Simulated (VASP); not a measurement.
# ScPd3 (Pm-3m) in VASP: notebook

One crystal, ScPd3, is run at these levels: LDA, PBEsol, PBEsol+D3(BJ); tasks: relaxation of cell and atoms.

All numbers are computed with VASP 6.6.1; they aren't measurements. Logs are shortened: lines on timing, memory, paths and dates and some standing lists are left out, and cuts for length are marked.

**1. The crystal as given**

Symmetry: Pm-3m, No. 221, cubic system. The conventional cell has a = 3.982 Å, b = 3.982 Å, c = 3.982 Å, α = 90.00°, β = 90.00°, γ = 90.00°. Sc (site symmetry m-3m) has 12 Pd at 2.82 Å as nearest neighbours. Pd (site symmetry 4/mmm) is surrounded by 4 Sc at 2.82 Å and 8 Pd at 2.82 Å.

**2. Relaxation of cell and atoms, LDA**

Input file INCAR:

```
PREC = Accurate ; ENCUT = 600
EDIFF = 1E-7 ; ISMEAR = 1
SIGMA = 0.2 ; LREAL = False
LASPH = True ; NELM = 100
ALGO = Normal ; ISIF = 3
LWAVE = False ; LCHARG = False
GGA = CA ; IBRION = 2
NSW = 60 ; EDIFFG = -0.1
```

Input file KPOINTS:

```
Automatic mesh
0
Gamma
  7 7 7
  0.5 0.5 0.5
```

Input file POSCAR:

```
ScPd3
1.0
    3.9820000000      0.0000000000      0.0000000000
    0.0000000000      3.9820000000      0.0000000000
    0.0000000000      0.0000000000      3.9820000000
Sc Pd
1 3
Direct
    0.0000000000      0.0000000000      0.0000000000
    0.0000000000      0.5000000000      0.5000000000
    0.5000000000      0.0000000000      0.5000000000
    0.5000000000      0.5000000000      0.0000000000
```

Potentials or basis: VASP PAW LDA potentials, release 64 (Sc_sv, Pd).

Command:

```
$ cat potpaw_LDA.64/Sc_sv/POTCAR potpaw_LDA.64/Pd/POTCAR > POTCAR
$ mpirun -np 1 vasp_std > vasp.out
```

OUTCAR:

```text
PREC = Accurate
   ENCUT = 600
   EDIFF = 1E-7
   ISMEAR = 1
   LREAL = False
   LASPH = True
   NELM = 100
   ISIF = 3
   GGA = CA
   IBRION = 2
   NSW = 60
   EDIFFG = -0.1

 ion  position               nearest neighbor table
   1  0.000  0.000  0.000-   2 2.82   3 2.82   4 2.82   2 2.82   3 2.82   2 2.82   4 2.82   2 2.82
                             3 2.82   4 2.82   3 2.82   4 2.82
   2  0.000  0.500  0.500-   1 2.82   3 2.82   4 2.82   1 2.82   4 2.82   1 2.82   3 2.82   1 2.82
                             3 2.82   4 2.82   4 2.82   3 2.82
   3  0.500  0.000  0.500-   1 2.82   2 2.82   4 2.82   1 2.82   4 2.82   2 2.82   4 2.82   4 2.82
                             1 2.82   2 2.82   1 2.82   2 2.82
   4  0.500  0.500  0.000-   1 2.82   2 2.82   3 2.82   2 2.82   3 2.82   1 2.82   3 2.82   3 2.82
                             1 2.82   2 2.82   2 2.82   1 2.82

  LATTYP: Found a simple cubic cell.
 ALAT       =     3.9820000000

  Lattice vectors:

 A1 = (   3.9820000000,   0.0000000000,   0.0000000000)
 A2 = (   0.0000000000,   3.9820000000,   0.0000000000)
 A3 = (   0.0000000000,   0.0000000000,   3.9820000000)

Analysis of symmetry for initial positions (statically):
=====================================================================
 Subroutine PRICEL returns:
 Original cell was already a primitive cell.

 Routine SETGRP: Setting up the symmetry group for a
 simple cubic supercell.

 Subroutine GETGRP returns: Found 48 space group operations
 (whereof 48 operations were pure point group operations)
 out of a pool of 48 trial point group operations.

The static configuration has the point symmetry O_h .

Analysis of symmetry for dynamics (positions and initial velocities):
=====================================================================
 Subroutine PRICEL returns:
 Original cell was already a primitive cell.

 Routine SETGRP: Setting up the symmetry group for a
 simple cubic supercell.

 Subroutine GETGRP returns: Found 48 space group operations
 (whereof 48 operations were pure point group operations)
 out of a pool of 48 trial point group operations.

The dynamic configuration has the point symmetry O_h .

 Subroutine INISYM returns: Found 48 space group operations
 (whereof 48 operations are pure point group operations),
 and found     1 'primitive' translations

----------------------------------------------------------------------------------------

                                     Primitive cell

  volume of cell :      63.1399

  direct lattice vectors                    reciprocal lattice vectors
     3.982000000  0.000000000  0.000000000     0.251130085  0.000000000  0.000000000
     0.000000000  3.982000000  0.000000000     0.000000000  0.251130085  0.000000000
     0.000000000  0.000000000  3.982000000     0.000000000  0.000000000  0.251130085

  length of vectors
     3.982000000  3.982000000  3.982000000     0.251130085  0.251130085  0.251130085

  position of ions in fractional coordinates (direct lattice)
     0.000000000  0.000000000  0.000000000
     0.000000000  0.500000000  0.500000000
     0.500000000  0.000000000  0.500000000
     0.500000000  0.500000000  0.000000000

  ion indices of the primitive-cell ions
   primitive index   ion index
                 1           1
                 2           2
                 3           3
                 4           4

----------------------------------------------------------------------------------------

 KPOINTS: Automatic mesh

Automatic generation of k-mesh.
 Grid dimensions read from file:
 generate k-points for:    7    7    7

 Generating k-lattice:

  Cartesian coordinates                     Fractional coordinates (reciprocal lattice)
     0.035875726  0.000000000  0.000000000     0.142857143  0.000000000  0.000000000
     0.000000000  0.035875726  0.000000000     0.000000000  0.142857143  0.000000000
     0.000000000  0.000000000  0.035875726     0.000000000  0.000000000  0.142857143

  Length of vectors
     0.035875726  0.035875726  0.035875726

  Shift w.r.t. Gamma in fractional coordinates (k-lattice)
     0.500000000  0.500000000  0.500000000

 Subroutine IBZKPT returns following result:
 ===========================================

 Found     20 irreducible k-points:

 Following reciprocal coordinates:
            Coordinates               Weight
  0.071429  0.071429  0.071429      8.000000
  0.214286  0.071429  0.071429     24.000000
  0.357143  0.071429  0.071429     24.000000
  0.500000  0.071429  0.071429     12.000000
  0.214286  0.214286  0.071429     24.000000
  0.357143  0.214286  0.071429     48.000000
[... 12 lines left out ...]
  0.500000  0.500000  0.357143      6.000000
  0.500000  0.500000  0.500000      1.000000
   k-points           NKPTS =     20   k-points in BZ     NKDIM =     20   number of bands    NBANDS=     24
   number of dos      NEDOS =    301   number of ions     NIONS =      4
   total plane-waves  NPLWV =  32768
   dimension x,y,z NGX =    32 NGY =   32 NGZ =   32
   dimension x,y,z NGXF=    64 NGYF=   64 NGZF=   64
   ions per type =               1   3
   NGX,Y,Z   is equivalent  to a cutoff of  13.36, 13.36, 13.36 a.u.
   NGXF,Y,Z  is equivalent  to a cutoff of  26.72, 26.72, 26.72 a.u.
 SYSTEM =  unknown system
   PREC   = accura    normal or accurate (medium, high low for compatibility)
   ISTART =      0    job   : 0-new  1-cont  2-samecut
   ICHARG =      2    charge: 1-file 2-atom 10-const
   ISPIN  =      1    spin polarized calculation?
   LNONCOLLINEAR =      F non collinear calculations
   LSORBIT =      F    spin-orbit coupling
   LASPH  =      T    aspherical Exc in radial PAW
   ENCUT  =  600.0 eV  44.10 Ry    6.64 a.u.   7.95  7.95  7.95*2*pi/ulx,y,z
   NELM   =    100;   NELMIN=  2; NELMDL= -5     # of ELM steps
   EDIFF  = 0.1E-06   stopping-criterion for ELM
   LREAL  =      F    real-space projection
   EDIFFG = -.1E+00   stopping-criterion for IOM
   NSW    =     60    number of steps for IOM
   IBRION =      2    ionic relax: 0-MD 1-quasi-New 2-CG
   NFREE  =      1    steps in history (QN), initial steepest desc. (CG)
   ISIF   =      3    stress and relaxation
   ISYM   =      2    0-nonsym 1-usesym 2-fastsym
   POTIM  = 0.5000    time-step for ionic-motion
   TEBEG  =    0.0;   TEEND  =   0.0 temperature during run
   PSTRESS=    0.0 pullay stress
   NELECT =      41.0000    total number of electrons
   NUPDOWN=      -1.0000    fix difference up-down
   EMIN   =  10.00;   EMAX   =-10.00  energy-range for DOS
   EFERMI =   0.00;   METHOD = LEGACY
   ISMEAR =     1;   SIGMA  =   0.20  broadening in eV -4-tet -1-fermi 0-gaus
   EFERMI_NEDOS =   21; number of points for ismear=-14 and -15
   IALGO  =     38    algorithm
   IMIX   =      4    mixing-type and parameters
     AMIX     =   0.40;   BMIX     =  1.00
     AMIX_MAG =   1.60;   BMIX_MAG =  1.00
  volume/ion in A,a.u.               =      15.78       106.52
  Fermi-wavevector in a.u.,A,eV,Ry     =   1.417647  2.678965 27.343953  2.009724
  Thomas-Fermi vector in A             =   2.538856
   LORBIT       =      0    0 simple, 1 ext, 2 COOP (PROOUT), +10 PAW based schemes
   GGA     = CA    functional components
   LHFCALC =     F    Hartree Fock is set to
   AEXX    =    0.0000 exact exchange contribution
   IVDW    =     0    specifies the selected vdW correction
   LEPSILON=     F    determine dielectric tensor
   LRPA    =     F    only Hartree local field effects (RPA)
 conjugate gradient relaxation of ions
 non-spin polarized calculation
 Methfessel and Paxton  Order N= 1 SIGMA  =   0.20
  energy-cutoff  :      600.00
  volume of cell :       63.14
 maximum number of plane-waves:      2176
 NGX is ok and might be reduce to    32
   NGX = 15   NGY = 15   NGZ = 15

--------------------------------------- Ionic step        1  -------------------------------------------

 number of electron      41.0000005 magnetization

 Free energy of the ion-electron system (eV)
  ---------------------------------------------------
  ext. energy  EPLUGINS =         0.00000000
  ---------------------------------------------------
  free energy    TOTEN  =       -29.64343539 eV

  energy without entropy =      -29.63868923  energy(sigma->0) =      -29.64185334

------------------------ aborting loop because EDIFF is reached ----------------------------------------

  FORCE on cell =-STRESS in cart. coord.  units (eV):
  Direction    XX          YY          ZZ          XY          YZ          ZX
  --------------------------------------------------------------------------------------
  -------------------------------------------------------------------------------------
  Total       -3.6636290     -3.6636290     -3.6636290     -0.0000000     -0.0000000     -0.0000000
  in kB      -92.9647489    -92.9647489    -92.9647489     -0.0000000     -0.0000000     -0.0000000
  external PRESSURE =     -92.9647489 kB  Pullay stress =       0.0000000 kB
[... 23 lines left out ...]
  energy  without entropy=      -29.6386892318  energy(sigma->0) =      -29.64185334

--------------------------------------- Ionic step        2  -------------------------------------------

 number of electron      40.9999988 magnetization

 E-fermi :  10.1384     XC(G=0): -13.6586

 val. band max:       10.1368162719   @ k =   0.3571   0.3571   0.2143
 cond. band min:      10.1491247418   @ k =   0.3571   0.2143   0.2143
 fundamental gap:      0.0123084699
 Fermi energy:        10.1384269405

 k-point     1 :       0.0714    0.0714    0.0714
  band No.  band energies     occupation
      1     -37.9817      2.00000
      2     -17.0249      2.00000
      3     -17.0202      2.00000
      4     -17.0202      2.00000
      5       2.9242      2.00000
      6       4.3444      2.00000
[... 564 lines left out ...]
  energy  without entropy=      -29.5267757308  energy(sigma->0) =      -29.52870891

--------------------------------------- Ionic step        3  -------------------------------------------

 number of electron      41.0000006 magnetization

 Free energy of the ion-electron system (eV)
  ---------------------------------------------------
  ext. energy  EPLUGINS =         0.00000000
  ---------------------------------------------------
  free energy    TOTEN  =       -29.75279180 eV

  energy without entropy =      -29.74774938  energy(sigma->0) =      -29.75111099

 E-fermi :   8.9539     XC(G=0): -13.1920

 val. band max:        8.9119145011   @ k =   0.5000   0.5000   0.3571
 cond. band min:       8.9666662822   @ k =   0.5000   0.0714   0.0714
 fundamental gap:      0.0547517811
 Fermi energy:         8.9538779602

 k-point     1 :       0.0714    0.0714    0.0714
  band No.  band energies     occupation
      1     -39.4185      2.00000
      2     -18.4215      2.00000
      3     -18.4186      2.00000
      4     -18.4186      2.00000
      5       2.1776      2.00000
      6       3.7745      2.00000
[... 560 lines left out ...]
  FREE ENERGIE OF THE ION-ELECTRON SYSTEM (eV)
  ---------------------------------------------------
  free  energy   TOTEN  =       -29.7527917958 eV

  energy  without entropy=      -29.7477493767  energy(sigma->0) =      -29.75111099

 reached required accuracy - stopping structural energy minimisation
```

It took 44 s on 1 thread of AMD EPYC 9R45 (Zen 5), shared host; peak memory 0.15 GiB.

What came out:

- Free energy: -29.7528 eV
- Relaxed volume: 14.91 Å³/atom
- Relaxed cell: a = 3.907 Å, b = 3.907 Å, c = 3.907 Å, α = 90.00°, β = 90.00°, γ = 90.00°
- Space group after relaxing (to 0.05 Å): Pm-3m (No. 221)
- Energy gained by relaxing: 27.3 meV/atom
- Ionic steps: 3
- Pressure after relaxing: -0.2 GPa
- Band gap on the k mesh: none (metal or under the smearing width)

The path:
```csv
step,energy change (eV),largest force (eV/Å),pressure (GPa),volume (Å³)
1,0.0000,0.0000,-9.30,63.14
2,0.1138,0.0000,17.37,55.13
3,-0.1094,0.0000,-0.20,59.65
```

Final structure:
```
Sc Pd
1.0
     3.90715    0.00000    0.00000
     0.00000    3.90715    0.00000
     0.00000    0.00000    3.90715
Sc Pd
1 3
Direct
  0.00000 0.00000 0.00000
  0.00000 0.50000 0.50000
  0.50000 0.00000 0.50000
  0.50000 0.50000 0.00000
```

Caveat: the relaxation stopped at a loose force limit of 0.1 eV/Å, so its end isn't a converged minimum. LDA usually gives volumes a few per cent too small.

**3. Relaxation of cell and atoms, PBEsol**

Input file INCAR:

```
ALGO = Normal
EDIFF = 1E-6
EDIFFG = -0.1
ENCUT = 600
GGA = PS
IBRION = 2
ISIF = 3
ISMEAR = 1
LASPH = T
LCHARG = F
LREAL = F
LWAVE = F
NELM = 100
NSW = 60
PREC = Accurate
SIGMA = 0.2
```

KPOINTS is that of step 2.

POSCAR is that of step 2.

Potentials or basis: VASP PAW PBE potentials, release 64 (Sc_sv, Pd).

Command:

```
$ cat potpaw_PBE.64/Sc_sv/POTCAR potpaw_PBE.64/Pd/POTCAR > POTCAR
$ mpirun -np 1 vasp_std > vasp.out
```

Wall time 44 s (1 thread of AMD EPYC 9R45 (Zen 5), shared host); peak memory 0.17 GiB.

Results (log left out):

```
Free energy                            : -27.9216 eV
Relaxed volume                         : 15.32 Å³/atom
Relaxed cell                           : a = 3.943 Å, b = 3.943 Å, c = 3.943 Å, α = 90.00°, β = 90.00°, γ = 90.00°
Space group after relaxing (to 0.05 Å) : Pm-3m (No. 221)
Energy gained by relaxing              : 7.0 meV/atom
Ionic steps                            : 3
Pressure after relaxing                : 0.0 GPa
Band gap on the k mesh                 : none (metal or under the smearing width)
```

Step by step:
```tsv
step	energy change (eV)	largest force (eV/Å)	pressure (GPa)	volume (Å³)
1	0.0000	0.0000	-4.68	63.14
2	0.0190	0.0000	6.94	59.02
3	-0.0280	0.0000	-0.03	61.29
```

Final structure:
```cif
data_structure
_symmetry_space_group_name_H-M 'P 1'
_symmetry_Int_Tables_number 1
_cell_length_a 3.9428
_cell_length_b 3.9428
_cell_length_c 3.9428
_cell_angle_alpha 90.000
_cell_angle_beta 90.000
_cell_angle_gamma 90.000
_cell_volume 61.29
loop_
_atom_site_label
_atom_site_type_symbol
_atom_site_fract_x
_atom_site_fract_y
_atom_site_fract_z
_atom_site_occupancy
Sc1 Sc 0.00000 0.00000 0.00000 1
Pd1 Pd 0.00000 0.50000 0.50000 1
Pd2 Pd 0.50000 0.00000 0.50000 1
Pd3 Pd 0.50000 0.50000 0.00000 1
```

Levels at points of the mesh, in eV from the Fermi level:
| k point | band 18 | band 19 | band 20 | band 21 | band 22 | band 23 |
| --- | --- | --- | --- | --- | --- | --- |
| (0.50, 0.50, 0.50) | -0.18 | -0.18 | 0.86 | 1.13 | 1.13 | 1.13 |

Caveat: the PAW data sets were made with another functional, which shifts forces and pressure a little; the relaxation stopped at a loose force limit of 0.1 eV/Å, so its end isn't a converged minimum.

**4. Relaxation of cell and atoms, PBEsol+D3(BJ)**

Input file INCAR:

```
SYSTEM = ScPd3
ALGO     = Normal         ! electronic algorithm
EDIFF    = 1E-6           ! SCF threshold, eV
EDIFFG   = -0.1           ! ionic threshold
ENCUT    = 600            ! plane-wave cutoff, eV
GGA      = PS             ! functional
IBRION   = 2              ! ionic algorithm
ISIF     = 3              ! what is computed and relaxed
ISMEAR   = 1              ! smearing method
IVDW     = 12             ! dispersion correction
LASPH    = .True.         ! aspherical terms in the spheres
LCHARG   = .False.        ! write CHGCAR
LREAL    = .False.        ! projectors in reciprocal space
LWAVE    = .False.        ! write WAVECAR
NELM     = 80             ! most SCF steps
NSW      = 60             ! ionic steps
PREC     = Accurate       ! precision mode
SIGMA    = 0.2            ! smearing width, eV
```

KPOINTS is that of step 3.

POSCAR is that of step 3.

Command:

```
$ cat potpaw_PBE.64/Sc_sv/POTCAR potpaw_PBE.64/Pd/POTCAR > POTCAR
$ mpirun -np 1 vasp_std > vasp.out
```

It took 50 s on 1 thread of AMD EPYC 9R45 (Zen 5), shared host; peak memory 0.18 GiB.

It converged, with:

* Free energy: -30.4044 eV
* Relaxed volume: 14.77 Å³/atom
* Relaxed cell: a = 3.895 Å, b = 3.895 Å, c = 3.895 Å, α = 90.00°, β = 90.00°, γ = 90.00°
* Space group after relaxing (to 0.05 Å): Pm-3m (No. 221)
* Energy gained by relaxing: 37.1 meV/atom
* Ionic steps: 3
* Pressure after relaxing: -0.3 GPa
* Band gap on the k mesh: none (metal or under the smearing width)
* Dispersion energy per atom: -0.632 eV

Step by step:
```tsv
step	energy change (eV)	largest force (eV/Å)	pressure (GPa)	volume (Å³)
1	0.0000	0.0000	-10.77	63.14
2	0.1571	0.0000	21.09	53.93
3	-0.1482	0.0000	-0.25	59.10
```

Final structure:
```
Sc Pd
1.0
     3.89510    0.00000    0.00000
     0.00000    3.89510    0.00000
     0.00000    0.00000    3.89510
Sc Pd
1 3
Direct
  0.00000 0.00000 0.00000
  0.00000 0.50000 0.50000
  0.50000 0.00000 0.50000
  0.50000 0.50000 0.00000
```

Levels at points of the mesh, in eV from the Fermi level:
| k point | band 18 | band 19 | band 20 | band 21 | band 22 | band 23 |
| --- | --- | --- | --- | --- | --- | --- |
| (0.50, 0.50, 0.50) | -0.18 | -0.18 | 0.80 | 1.17 | 1.17 | 1.17 |

Caveat: the PAW data sets were made with another functional, which shifts forces and pressure a little; pairwise dispersion overbinds metals, which lowers pressure and volume; the relaxation stopped at a loose force limit of 0.1 eV/Å, so its end isn't a converged minimum.

**5. Summary**

```tsv
level	potentials or basis	gap on the mesh (eV)	pressure (GPa)	relaxed volume (Å³/atom)
LDA	VASP PAW LDA potentials, release 64 (Sc_sv, Pd)	none	-0.2	14.91
PBEsol	VASP PAW PBE potentials, release 64 (Sc_sv, Pd)	none	0.0	15.32
PBEsol+D3(BJ)	VASP PAW PBE potentials, release 64 (Sc_sv, Pd)	none	-0.3	14.77
```

Alike in all rows: task relaxation of cell and atoms; no spin polarisation; cell relaxed; k mesh 7 × 7 × 7, shifted; cutoff (eV) 600; smearing methfessel-paxton 0.2 eV.

Caveats: the relaxation stopped at a loose force limit of 0.1 eV/Å, so its end isn't a converged minimum; the PAW data sets were made with another functional, which shifts forces and pressure a little (some runs); pairwise dispersion overbinds metals, which lowers pressure and volume (some runs).

Total energies depend on the potentials used, so only differences within one code and one set of settings carry meaning.
